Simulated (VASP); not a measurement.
# TlGeBr3 (P1) in VASP: further runs

TlGeBr3 is run at these levels: PBEsol; tasks: single point.

All numbers are computed with VASP 6.6.1; they aren't measurements. Logs are shortened: lines on timing, memory, paths and dates and some standing lists are left out, and cuts for length are marked.

## 1. The cell of the first run

The typed cell holds 5 atoms: a = 5.589 Å, b = 5.589 Å, c = 5.583 Å, α = 94.59°, β = 94.59°, γ = 85.16°.

## 2. Single point, PBEsol

File INCAR:

```
SYSTEM = TlGeBr3
  PREC = Accurate
  ENCUT = 410
  EDIFF = 1E-6
  ISMEAR = -1
  SIGMA = 0.086
  LREAL = .FALSE.
  LASPH = .TRUE.
  NELM = 120
  ALGO = Normal
  ISIF = 2
  LWAVE = .FALSE.
  LCHARG = .FALSE.
  GGA = PS
  NBANDS = 32
  GGA_COMPAT = .FALSE.
```

File KPOINTS:

```
regular mesh
0
G
  2 2 2
  0 0 0
```

File POSCAR:

```
TlGeBr3
1.0
    4.1118149515     -3.7816078440     -0.1745423783
    4.1118149515      3.7816078440     -0.1745423783
   -0.3709142454      0.0000000000      5.5708576718
Tl Ge Br
1 1 3
Direct
    0.0993960793      0.0515376001     -0.0925352445
    0.4686797108      0.5995817029      0.4858757928
    0.4799637311      1.0372499667      0.4991017992
    0.4680888100      0.3980447941      1.0266634612
    0.9345262406      0.4507121923      0.5396587003
```

Potentials or basis: VASP PAW PBE potentials, release 64 (Tl_d, Ge_d, Br).

Run with:

```
cat potpaw_PBE.64/Tl_d/POTCAR potpaw_PBE.64/Ge_d/POTCAR potpaw_PBE.64/Br/POTCAR > POTCAR
mpirun -np 1 vasp_std > vasp.out
```

OUTCAR:

```text
SYSTEM = TlGeBr3
   PREC = Accurate
   ENCUT = 410
   EDIFF = 1E-6
   ISMEAR = -1
   LREAL = .FALSE.
   LASPH = .TRUE.
   NELM = 120
   ISIF = 2
   GGA = PS

 ion  position               nearest neighbor table
   1  0.099  0.052  0.907-   4 2.95   5 3.18   3 3.23
   2  0.469  0.600  0.486-   3 2.45   5 2.67   4 2.72
   3  0.480  0.037  0.499-   2 2.45   1 3.23
   4  0.468  0.398  0.027-   2 2.72   1 2.95
   5  0.935  0.451  0.540-   2 2.67   1 3.18

  LATTYP: Found a base centered monoclinic cell.
 ALAT       =     8.2310357154
 B/A-ratio  =     0.9188656142
 C/A-ratio  =     0.6783097733
 COS(beta)  =    -0.1086914109

  Lattice vectors:

 A1 = (   4.1118149515,  -3.7816078440,  -0.1745423783)
 A2 = (   4.1118149515,   3.7816078440,  -0.1745423783)
 A3 = (  -0.3709142454,   0.0000000000,   5.5708576718)

Analysis of symmetry for initial positions (statically):
=====================================================================
 Subroutine PRICEL returns:
 Original cell was already a primitive cell.

 Routine SETGRP: Setting up the symmetry group for a
 base centered monoclinic supercell.

 Subroutine GETGRP returns: Found  1 space group operations
 (whereof  1 operations were pure point group operations)
 out of a pool of  4 trial point group operations.

The static configuration has the point symmetry C_1 .

Analysis of symmetry for dynamics (positions and initial velocities):
=====================================================================
 Subroutine PRICEL returns:
 Original cell was already a primitive cell.

 Routine SETGRP: Setting up the symmetry group for a
 base centered monoclinic supercell.

 Subroutine GETGRP returns: Found  1 space group operations
 (whereof  1 operations were pure point group operations)
 out of a pool of  4 trial point group operations.

The dynamic configuration has the point symmetry C_1 .

 Subroutine INISYM returns: Found  1 space group operations
 (whereof  1 operations are pure point group operations),
 and found     1 'primitive' translations

----------------------------------------------------------------------------------------

                                     Primitive cell

  volume of cell :     172.7559

  direct lattice vectors                    reciprocal lattice vectors
     4.111814952 -3.781607844 -0.174542378     0.121945458 -0.132218892  0.008119272
     4.111814952  3.781607844 -0.174542378     0.121945458  0.132218892  0.008119272
    -0.370914245  0.000000000  5.570857672     0.007641427  0.000000000  0.180014348

  length of vectors
     5.589100565  5.589100565  5.583191970     0.180051250  0.180051250  0.180176461

  position of ions in fractional coordinates (direct lattice)
     0.099396079  0.051537600  0.907464756
     0.468679711  0.599581703  0.485875793
     0.479963731  0.037249967  0.499101799
     0.468088810  0.398044794  0.026663461
     0.934526241  0.450712192  0.539658700

  ion indices of the primitive-cell ions
   primitive index   ion index
                 1           1
                 2           2
                 3           3
                 4           4
                 5           5

----------------------------------------------------------------------------------------

 KPOINTS: regular mesh

Automatic generation of k-mesh.
 Grid dimensions read from file:
 generate k-points for:    2    2    2

 Generating k-lattice:

  Cartesian coordinates                     Fractional coordinates (reciprocal lattice)
     0.060972729 -0.066109446  0.004059636     0.500000000  0.000000000  0.000000000
     0.060972729  0.066109446  0.004059636     0.000000000  0.500000000  0.000000000
     0.003820713  0.000000000  0.090007174     0.000000000  0.000000000  0.500000000

  Length of vectors
     0.090025625  0.090025625  0.090088230

  Shift w.r.t. Gamma in fractional coordinates (k-lattice)
     0.000000000  0.000000000  0.000000000

 Subroutine IBZKPT returns following result:
 ===========================================

 Found      8 irreducible k-points:

 Following reciprocal coordinates:
            Coordinates               Weight
  0.000000  0.000000  0.000000      1.000000
  0.500000  0.000000  0.000000      1.000000
  0.000000  0.500000  0.000000      1.000000
  0.500000  0.500000  0.000000      1.000000
  0.000000  0.000000  0.500000      1.000000
  0.500000  0.000000  0.500000      1.000000
  0.000000  0.500000  0.500000      1.000000
  0.500000  0.500000  0.500000      1.000000
   k-points           NKPTS =      8   k-points in BZ     NKDIM =      8   number of bands    NBANDS=     32
   number of dos      NEDOS =    301   number of ions     NIONS =      5
   total plane-waves  NPLWV =  64000
   dimension x,y,z NGX =    40 NGY =   40 NGZ =   40
   dimension x,y,z NGXF=    80 NGYF=   80 NGZF=   80
   ions per type =               1   1   3
   NGX,Y,Z   is equivalent  to a cutoff of  11.90, 11.90, 11.91 a.u.
   NGXF,Y,Z  is equivalent  to a cutoff of  23.80, 23.80, 23.82 a.u.
 SYSTEM =  TlGeBr3
   PREC   = accura    normal or accurate (medium, high low for compatibility)
   ISTART =      0    job   : 0-new  1-cont  2-samecut
   ICHARG =      2    charge: 1-file 2-atom 10-const
   ISPIN  =      1    spin polarized calculation?
   LNONCOLLINEAR =      F non collinear calculations
   LSORBIT =      F    spin-orbit coupling
   LASPH  =      T    aspherical Exc in radial PAW
   ENCUT  =  410.0 eV  30.13 Ry    5.49 a.u.   9.23  9.23  9.22*2*pi/ulx,y,z
   NELM   =    120;   NELMIN=  2; NELMDL= -5     # of ELM steps
   EDIFF  = 0.1E-05   stopping-criterion for ELM
   LREAL  =      F    real-space projection
   EDIFFG = 0.1E-04   stopping-criterion for IOM
   NSW    =      0    number of steps for IOM
   IBRION =     -1    ionic relax: 0-MD 1-quasi-New 2-CG
   NFREE  =      0    steps in history (QN), initial steepest desc. (CG)
   ISIF   =      2    stress and relaxation
   ISYM   =      2    0-nonsym 1-usesym 2-fastsym
   POTIM  = 0.5000    time-step for ionic-motion
   TEBEG  =    0.0;   TEEND  =   0.0 temperature during run
   PSTRESS=    0.0 pullay stress
   NELECT =      48.0000    total number of electrons
   NUPDOWN=      -1.0000    fix difference up-down
   EMIN   =  10.00;   EMAX   =-10.00  energy-range for DOS
   EFERMI =   0.00;   METHOD = LEGACY
   ISMEAR =    -1;   SIGMA  =   0.09  broadening in eV -4-tet -1-fermi 0-gaus
   EFERMI_NEDOS =   21; number of points for ismear=-14 and -15
   IALGO  =     38    algorithm
   IMIX   =      4    mixing-type and parameters
     AMIX     =   0.40;   BMIX     =  1.00
     AMIX_MAG =   1.60;   BMIX_MAG =  1.00
  volume/ion in A,a.u.               =      34.55       233.16
  Fermi-wavevector in a.u.,A,eV,Ry     =   1.068262  2.018722 15.526734  1.141183
  Thomas-Fermi vector in A             =   2.203904
   LORBIT       =      0    0 simple, 1 ext, 2 COOP (PROOUT), +10 PAW based schemes
   GGA     = PS    functional components
   LHFCALC =     F    Hartree Fock is set to
   AEXX    =    0.0000 exact exchange contribution
   IVDW    =     0    specifies the selected vdW correction
   LEPSILON=     F    determine dielectric tensor
   LRPA    =     F    only Hartree local field effects (RPA)
 non-spin polarized calculation
  energy-cutoff  :      410.00
  volume of cell :      172.76
 maximum number of plane-waves:      3293
 NGX is ok and might be reduce to    40
   NGX = 19   NGY = 19   NGZ = 19

 number of electron      48.0000009 magnetization

 Free energy of the ion-electron system (eV)
  ---------------------------------------------------
  ext. energy  EPLUGINS =         0.00000000
  ---------------------------------------------------
  free energy    TOTEN  =       -15.57102408 eV

  energy without entropy =      -15.57100996  energy(sigma->0) =      -15.57101702

 E-fermi :   1.9003     XC(G=0):  -8.1611

 val. band max:        0.9645890745   @ k =   0.5000   0.0000   0.5000
 cond. band min:       2.8059779290   @ k =   0.5000   0.5000   0.5000
 fundamental gap:      1.8413888545
 Fermi energy:         1.9002887090

 k-point     1 :       0.0000    0.0000    0.0000
  band No.  band energies     occupation
      1     -23.3200      2.00000
      2     -23.3149      2.00000
      3     -23.3086      2.00000
      4     -23.3022      2.00000
      5     -23.2940      2.00000
      6     -13.8250      2.00000
[... 24 lines left out ...]
     31       7.7658      0.00000
     32       7.9947      0.00000

 k-point     2 :       0.5000    0.0000    0.0000
  band No.  band energies     occupation
      1     -23.3199      2.00000
      2     -23.3146      2.00000
      3     -23.3084      2.00000
      4     -23.3021      2.00000
      5     -23.2939      2.00000
      6     -13.7200      2.00000
[... 24 lines left out ...]
     31       8.2651      0.00000
     32       8.8710      0.00000

 k-point     3 :       0.0000    0.5000    0.0000
  band No.  band energies     occupation
      1     -23.3192      2.00000
      2     -23.3146      2.00000
      3     -23.3083      2.00000
      4     -23.3021      2.00000
      5     -23.2939      2.00000
      6     -13.5885      2.00000
[... 24 lines left out ...]
     31       7.8772      0.00000
     32       8.4259      0.00000

 k-point     4 :       0.5000    0.5000    0.0000
  band No.  band energies     occupation
      1     -23.3193      2.00000
      2     -23.3144      2.00000
      3     -23.3082      2.00000
      4     -23.3021      2.00000
      5     -23.2941      2.00000
      6     -13.5635      2.00000
[... 24 lines left out ...]
     31       8.3049      0.00000
     32       9.1461      0.00000

 k-point     5 :       0.0000    0.0000    0.5000
  band No.  band energies     occupation
      1     -23.3197      2.00000
      2     -23.3147      2.00000
      3     -23.3085      2.00000
      4     -23.3021      2.00000
      5     -23.2939      2.00000
      6     -13.6704      2.00000
[... 24 lines left out ...]
     31       7.9600      0.00000
     32       8.8472      0.00000

 k-point     6 :       0.5000    0.0000    0.5000
  band No.  band energies     occupation
      1     -23.3197      2.00000
      2     -23.3146      2.00000
      3     -23.3085      2.00000
      4     -23.3021      2.00000
      5     -23.2939      2.00000
      6     -13.5868      2.00000
[... 24 lines left out ...]
     31       7.9935      0.00000
     32       8.3970      0.00000

 k-point     7 :       0.0000    0.5000    0.5000
  band No.  band energies     occupation
      1     -23.3190      2.00000
      2     -23.3146      2.00000
      3     -23.3084      2.00000
      4     -23.3022      2.00000
      5     -23.2939      2.00000
      6     -13.5288      2.00000
[... 24 lines left out ...]
     31       8.7670      0.00000
     32       8.9411      0.00000

 k-point     8 :       0.5000    0.5000    0.5000
  band No.  band energies     occupation
      1     -23.3190      2.00000
      2     -23.3144      2.00000
      3     -23.3082      2.00000
      4     -23.3022      2.00000
      5     -23.2940      2.00000
      6     -13.5254      2.00000
[... 24 lines left out ...]
     31       8.0534      0.00000
     32       9.2021      0.00000

------------------------ aborting loop because EDIFF is reached ----------------------------------------

  FORCE on cell =-STRESS in cart. coord.  units (eV):
  Direction    XX          YY          ZZ          XY          YZ          ZX
  --------------------------------------------------------------------------------------
  -------------------------------------------------------------------------------------
  Total        2.3588007     -0.1265332     -0.4806107      1.6066289     -0.3824606     -0.4550584
  in kB       21.8760500     -1.1734974     -4.4572917     14.9002392     -3.5470261     -4.2203141
  external PRESSURE =       5.4150870 kB  Pullay stress =       0.0000000 kB

 VOLUME and BASIS-vectors are now :
 -----------------------------------------------------------------------------
  energy-cutoff  :      410.00
  volume of cell :      172.76
      direct lattice vectors                 reciprocal lattice vectors
     4.111814952 -3.781607844 -0.174542378     0.121945458 -0.132218892  0.008119272
     4.111814952  3.781607844 -0.174542378     0.121945458  0.132218892  0.008119272
    -0.370914245  0.000000000  5.570857672     0.007641427  0.000000000  0.180014348

 POSITION                                       TOTAL-FORCE (eV/Angst)
 -----------------------------------------------------------------------------------
      0.28402     -0.18098      5.02901        -0.258165      0.178834      0.023313
      4.21227      0.49502      2.52029        -0.272120     -0.683856     -0.126280
      1.94156     -1.67417      2.69015        -0.013790     -0.177753     -0.093459
      3.55149     -0.26488     -0.00264         0.614473      0.327379      0.195483
      5.49568     -1.82960      2.76458        -0.070398      0.355397      0.000943
 -----------------------------------------------------------------------------------
    total drift:                               -0.000509     -0.000120      0.001139

  FREE ENERGIE OF THE ION-ELECTRON SYSTEM (eV)
  ---------------------------------------------------
  free  energy   TOTEN  =       -15.5710240846 eV

  energy  without entropy=      -15.5710099618  energy(sigma->0) =      -15.57101702
```

Wall time 67 s (1 thread of Intel Xeon 8481C, shared host); peak memory 0.25 GiB.

Results:

| Quantity | Value |
| --- | --- |
| Free energy | -15.5710 eV |
| Pressure | 0.5 GPa |
| Largest force | 0.747 eV/Å |
| Band gap on the k mesh | 1.84 eV (least direct gap 2.13 eV) |

Forces on the atoms (eV/Å):
```
Tl  -0.258  0.179  0.023
Ge  -0.272 -0.684 -0.126
Br  -0.014 -0.178 -0.093
Br   0.614  0.327  0.195
Br  -0.070  0.355  0.001
```

Stress tensor (GPa, compression positive):
```
 2.19  1.49 -0.42
 1.49 -0.12 -0.35
-0.42 -0.35 -0.45
```

Levels at points of the mesh, in eV from the valence-band top:
```
           k point  band 22  band 23  band 24  band 25  band 26  band 27
(0.00, 0.00, 0.00)    -1.50    -1.37    -1.09     2.75     3.39     3.69
(0.50, 0.00, 0.00)    -1.47    -1.14    -0.38     2.88     2.97     3.10
(0.00, 0.50, 0.00)    -1.31    -1.11    -0.51     2.49     3.13     3.74
(0.50, 0.50, 0.00)    -1.37    -0.99    -0.08     2.33     2.65     3.41
(0.00, 0.00, 0.50)    -1.45    -1.13    -0.60     2.91     3.01     3.69
(0.50, 0.00, 0.50)    -1.30    -0.94     0.00     2.72     2.88     3.95
(0.00, 0.50, 0.50)    -1.46    -1.03    -0.41     2.24     2.96     3.61
(0.50, 0.50, 0.50)    -1.10    -0.80    -0.29     1.84     2.21     3.16
```

Caveat: the k points lie up to 0.57 Å⁻¹ apart; the PAW data sets were made with another functional, which shifts forces and pressure a little; spin-orbit coupling is left out, which moves the levels of the heavy elements.

## 3. Single point, PBEsol

File INCAR:

```
SYSTEM = TlGeBr3
ALGO = Normal ; EDIFF = 1E-6
ENCUT = 410 ; GGA = PS
GGA_COMPAT = .False. ; ISIF = 2
ISMEAR = -1 ; LASPH = .True.
LCHARG = .False. ; LREAL = .False.
LWAVE = .False. ; NBANDS = 32
NELM = 120 ; PREC = Accurate
SIGMA = 0.086
```

File KPOINTS:

```
k-points
0
Gamma
  2 2 2
  0 0 0
```

File POSCAR:

```
TlGeBr3
1.0
    4.1118149515     -3.7816078440     -0.1745423783
    4.1118149515      3.7816078440     -0.1745423783
   -0.3709142454      0.0000000000      5.5708576718
Tl Ge Br
1 1 3
Direct
    0.1090267522      0.0426309200     -0.0991838855
    0.4655155084      0.6097488669      0.4809875533
    0.4864563587      1.0702918834      0.4906328077
    0.4712179098      0.3838624743      1.0413143013
    0.9031473810      0.4453926186      0.5549259308
```

Potentials or basis: VASP PAW PBE potentials, release 64 (Tl_d, Ge_d, Br).

Run with:

```
cat potpaw_PBE.64/Tl_d/POTCAR potpaw_PBE.64/Ge_d/POTCAR potpaw_PBE.64/Br/POTCAR > POTCAR
mpirun -np 1 vasp_std > vasp.out
```

OUTCAR:

```text
SYSTEM = TlGeBr3
   EDIFF = 1E-6
   ENCUT = 410
   GGA = PS
   ISIF = 2
   ISMEAR = -1
   LASPH = .True.
   LREAL = .False.
   NELM = 120
   PREC = Accurate

 ion  position               nearest neighbor table
   1  0.109  0.043  0.901-   4 2.92   5 3.17   3 3.26
   2  0.466  0.610  0.481-   5 2.55   3 2.58   4 2.67
   3  0.486  0.070  0.491-   2 2.58   1 3.26
   4  0.471  0.384  0.041-   2 2.67   1 2.92
   5  0.903  0.445  0.555-   2 2.55   1 3.17

  LATTYP: Found a base centered monoclinic cell.
 ALAT       =     8.2310357154
 B/A-ratio  =     0.9188656142
[... 464 lines left out ...]
  -------------------------------------------------------------------------------------
  Total        3.0303015     -0.8196763      0.3104021      1.0304241     -0.8264994     -0.8218972
  in kB       28.1037002     -7.6018628      2.8787392      9.5563858     -7.6651423     -7.6224602
  external PRESSURE =       7.7935255 kB  Pullay stress =       0.0000000 kB

 VOLUME and BASIS-vectors are now :
 -----------------------------------------------------------------------------
  energy-cutoff  :      410.00
  volume of cell :      172.76
      direct lattice vectors                 reciprocal lattice vectors
     4.111814952 -3.781607844 -0.174542378     0.121945458 -0.132218892  0.008119272
     4.111814952  3.781607844 -0.174542378     0.121945458  0.132218892  0.008119272
    -0.370914245  0.000000000  5.570857672     0.007641427  0.000000000  0.180014348

 POSITION                                       TOTAL-FORCE (eV/Angst)
 -----------------------------------------------------------------------------------
      0.28946     -0.25108      4.99185        -0.321765      0.092430     -0.010004
      4.24288      0.54543      2.49183        -0.246197     -0.264609      0.048568
      2.10726     -1.57377      2.63607        -0.870349     -0.701099      0.190337
      3.50061     -0.33034      0.08091         0.905631      0.583967     -0.163772
      5.33912     -1.73105      2.85604         0.532680      0.289310     -0.065129
 -----------------------------------------------------------------------------------
    total drift:                               -0.000256      0.003206     -0.000210

  FREE ENERGIE OF THE ION-ELECTRON SYSTEM (eV)
  ---------------------------------------------------
  free  energy   TOTEN  =       -15.3469879952 eV

  energy  without entropy=      -15.3469805211  energy(sigma->0) =      -15.34698426
```

stdout:

```text
POSCAR found type information on POSCAR TlGeBr
 POSCAR found :  3 types and       5 ions
 scaLAPACK will be used
 -----------------------------------------------------------------------------
|                                                                             |
|                                                                             |
|     You enforced a specific xc type in the INCAR file but a different       |
|     I HOPE YOU KNOW WHAT YOU ARE DOING!                                     |
|                                                                             |
 -----------------------------------------------------------------------------

 LDA part: xc-table for (Slater+PW92), standard interpolation
 POSCAR, INCAR and KPOINTS ok, starting setup
 FFT: planning ... GRIDC
 FFT: planning ... GRID_SOFT
 FFT: planning ... GRID
 WAVECAR not read
 entering main loop
```

Run time: 66 s. Hardware: 1 thread of Intel Xeon (Emerald Rapids), shared host; peak memory 0.25 GiB.

Results:

| Item | Value |
| --- | --- |
| Free energy | -15.3470 eV |
| Pressure | 0.8 GPa |
| Largest force | 1.134 eV/Å |
| Band gap on the k mesh | 2.05 eV (least direct gap 2.13 eV) |

Forces in eV/Å, atoms in the order of the input:
```
Tl  -0.322  0.092 -0.010
Ge  -0.246 -0.265  0.049
Br  -0.870 -0.701  0.190
Br   0.906  0.584 -0.164
Br   0.533  0.289 -0.065
```

Caveat: the k points lie up to 0.57 Å⁻¹ apart; the PAW data sets were made with another functional, which shifts forces and pressure a little; spin-orbit coupling is left out, which moves the levels of the heavy elements. A k mesh can miss the band edges.
